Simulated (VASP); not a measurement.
# Si (P6/mmm) in VASP: notebook, part 2 of 2

VASP 6.6.1.

### Step 4. Single point, PBEsol

This run uses another cell than the first one, of 12.94 Å³/atom.

Contents of INCAR:

```
SYSTEM = Si
PREC = Accurate ; ENCUT = 520
EDIFF = 1E-6 ; ISMEAR = 1
SIGMA = 0.15 ; LREAL = .FALSE.
LASPH = .TRUE. ; NELM = 60
ALGO = Normal ; ISIF = 2
LWAVE = .FALSE. ; LCHARG = .TRUE.
GGA = PS ; LELF = .TRUE.
LVHAR = .TRUE. ; NBANDS = 8
```

Contents of KPOINTS:

```
regular mesh
0
G
  12 12 11
  0 0 0
```

Contents of POSCAR:

```
Si
1.0
    2.4995617899      0.0000000000      0.0000000000
   -1.2497808949      2.1646840084      0.0000000000
    0.0000000000      0.0000000000      2.3914042009
Si
1
Direct
    0.0000000000      0.0000000000      0.0000000000
```

Potentials or basis: VASP PAW PBE potentials, release 64 (Si).

Started as:

```bash
$ cat potpaw_PBE.64/Si/POTCAR > POTCAR
$ mpirun -np 1 vasp_std > vasp.out
```

OUTCAR:

```text
SYSTEM = Si
   PREC = Accurate
   ENCUT = 520
   EDIFF = 1E-6
   ISMEAR = 1
   LREAL = .FALSE.
   LASPH = .TRUE.
   NELM = 60
   ISIF = 2
   GGA = PS

 ion  position               nearest neighbor table
   1  0.000  0.000  0.000-

  LATTYP: Found a hexagonal cell.
 ALAT       =     2.4995617899
 C/A-ratio  =     0.9567293798

  Lattice vectors:

 A1 = (   2.4995617899,   0.0000000000,   0.0000000000)
 A2 = (  -1.2497808949,   2.1646840084,   0.0000000000)
 A3 = (   0.0000000000,   0.0000000000,   2.3914042009)

Analysis of symmetry for initial positions (statically):
=====================================================================
 Subroutine PRICEL returns:
 Original cell was already a primitive cell.

 Routine SETGRP: Setting up the symmetry group for a
 hexagonal supercell.

 Subroutine GETGRP returns: Found 24 space group operations
 (whereof 24 operations were pure point group operations)
 out of a pool of 24 trial point group operations.

The static configuration has the point symmetry D_6h.

Analysis of symmetry for dynamics (positions and initial velocities):
=====================================================================
 Subroutine PRICEL returns:
 Original cell was already a primitive cell.

 Routine SETGRP: Setting up the symmetry group for a
 hexagonal supercell.

 Subroutine GETGRP returns: Found 24 space group operations
 (whereof 24 operations were pure point group operations)
 out of a pool of 24 trial point group operations.

The dynamic configuration has the point symmetry D_6h.

 Subroutine INISYM returns: Found 24 space group operations
 (whereof 24 operations are pure point group operations),
 and found     1 'primitive' translations

----------------------------------------------------------------------------------------

                                     Primitive cell

[... 104 lines left out ...]
   EFERMI_NEDOS =   21; number of points for ismear=-14 and -15
   IALGO  =     38    algorithm
   IMIX   =      4    mixing-type and parameters
     AMIX     =   0.40;   BMIX     =  1.00
     AMIX_MAG =   1.60;   BMIX_MAG =  1.00
  volume/ion in A,a.u.               =      12.94        87.32
  Fermi-wavevector in a.u.,A,eV,Ry     =   1.106941  2.091815 16.671461  1.225318
  Thomas-Fermi vector in A             =   2.243448
   LORBIT       =      0    0 simple, 1 ext, 2 COOP (PROOUT), +10 PAW based schemes
   GGA     = PS    functional components
   LHFCALC =     F    Hartree Fock is set to
   AEXX    =    0.0000 exact exchange contribution
   IVDW    =     0    specifies the selected vdW correction
   LEPSILON=     F    determine dielectric tensor
   LRPA    =     F    only Hartree local field effects (RPA)
 non-spin polarized calculation
 Methfessel and Paxton  Order N= 1 SIGMA  =   0.15
  energy-cutoff  :      520.00
  volume of cell :       12.94
 maximum number of plane-waves:       363
 NGX is ok and might be reduce to    20
   NGX =  9   NGY =  9   NGZ =  9

 number of electron       4.0000000 magnetization

 Free energy of the ion-electron system (eV)
  ---------------------------------------------------
  ext. energy  EPLUGINS =         0.00000000
  ---------------------------------------------------
  free energy    TOTEN  =        -5.45585166 eV

  energy without entropy =       -5.45625289  energy(sigma->0) =       -5.45598541

 E-fermi :  11.3302     XC(G=0): -11.6414

 val. band max:       11.2586908582   @ k =   0.3333   0.2500   0.4545
 cond. band min:      11.3614225437   @ k =   0.4167   0.0000   0.4545
 fundamental gap:      0.1027316855
 Fermi energy:        11.3302490668

 k-point     1 :       0.0000    0.0000    0.0000
  band No.  band energies     occupation
      1      -3.9672      2.00000
      2      18.7739      0.00000
      3      19.7030      0.00000
      4      23.5054      0.00000
      5      23.5054      0.00000
      6      24.3230      0.00000
      7      24.3230      0.00000
      8      29.9993      0.00000
[... 243 lines left out ...]
 k-point    24 :       0.3333    0.0000    0.0909
  band No.  band energies     occupation
      1      -0.3561      2.00000
      2       9.4409      2.00000
      3      17.8297      0.00000
      4      18.2509      0.00000
      5      21.4673      0.00000
      6      28.6122      0.00000
      7      29.2276      0.00000
      8      35.1463      0.00000

 [... further k-points ...]
[... 5 lines left out ...]
  --------------------------------------------------------------------------------------
  -------------------------------------------------------------------------------------
  Total        1.6330449      1.6330449      1.6366155      0.0000000     -0.0000000      0.0000000
  in kB      202.2075382    202.2075382    202.6496571      0.0000000     -0.0000000      0.0000000
  external PRESSURE =     202.3549112 kB  Pullay stress =       0.0000000 kB

 VOLUME and BASIS-vectors are now :
 -----------------------------------------------------------------------------
  energy-cutoff  :      520.00
  volume of cell :       12.94
      direct lattice vectors                 reciprocal lattice vectors
     2.499561790  0.000000000  0.000000000     0.400070126  0.230980595  0.000000000
    -1.249780895  2.164684008  0.000000000     0.000000000  0.461961190  0.000000000
     0.000000000  0.000000000  2.391404201     0.000000000  0.000000000  0.418164357

 POSITION                                       TOTAL-FORCE (eV/Angst)
 -----------------------------------------------------------------------------------
      0.00000      0.00000      0.00000        -0.000000      0.000000      0.000000
 -----------------------------------------------------------------------------------
    total drift:                               -0.000000     -0.000000      0.000000

  FREE ENERGIE OF THE ION-ELECTRON SYSTEM (eV)
  ---------------------------------------------------
  free  energy   TOTEN  =        -5.4558516646 eV

  energy  without entropy=       -5.4562528928  energy(sigma->0) =       -5.45598541
```

stdout:

```text
POSCAR found type information on POSCAR Si
 POSCAR found :  1 types and       1 ions
 scaLAPACK will be used
 -----------------------------------------------------------------------------
|                                                                             |
|                                                                             |
|     You enforced a specific xc type in the INCAR file but a different       |
|     I HOPE YOU KNOW WHAT YOU ARE DOING!                                     |
|                                                                             |
 -----------------------------------------------------------------------------

 LDA part: xc-table for (Slater+PW92), standard interpolation
 POSCAR, INCAR and KPOINTS ok, starting setup
 FFT: planning ... GRIDC
 FFT: planning ... GRID_SOFT
 FFT: planning ... GRID
 WAVECAR not read
 entering main loop
```

Run time: 8.4 s. Hardware: 1 thread of Intel Xeon Platinum 8488C (Sapphire Rapids), shared host; peak memory 0.12 GiB.

What came out:

| Property | Result |
| --- | --- |
| Free energy | -5.4559 eV |
| Pressure | 20.2 GPa |
| Band gap on the k mesh | zero (bands 2 and 3 overlap by 12.63 eV) |

Levels at points of the mesh, in eV from the Fermi level:
```tsv
k point	band 1	band 2	band 3	band 4	band 5	band 6	band 7
(0.00, 0.00, 0.00)	-15.30	7.44	8.37	12.18	12.18	12.99	12.99
(0.50, 0.00, 0.00)	-7.82	-7.62	6.03	6.79	14.24	15.48	18.61
```

Caveat: the cell stands under pressure; the PAW data sets were made with another functional, which shifts forces and pressure a little.

### Step 5. Overview

| cell | gap on the mesh (eV) | pressure (GPa) |
| --- | --- | --- |
| a = 2.460, b = 2.460, c = 2.358 Å, angles 90.0, 90.0, 120.0°, 1 atom | none | 30.2 |
| a = 2.427, b = 2.427, c = 2.329 Å, angles 90.0, 90.0, 120.0°, 1 atom | none | 40.3 |
| a = 2.500, b = 2.500, c = 2.391 Å, angles 90.0, 90.0, 120.0°, 1 atom | none | 20.2 |

Alike in all rows: task single point; level PBEsol; potentials or basis VASP PAW PBE potentials, release 64 (Si); no spin polarisation; k mesh 12 × 12 × 11; cutoff (eV) 520; smearing methfessel-paxton 0.15 eV.

Caveats: the cell stands under pressure; the PAW data sets were made with another functional, which shifts forces and pressure a little.

Total energies depend on the potentials used, so only differences within one code and one set of settings carry meaning.
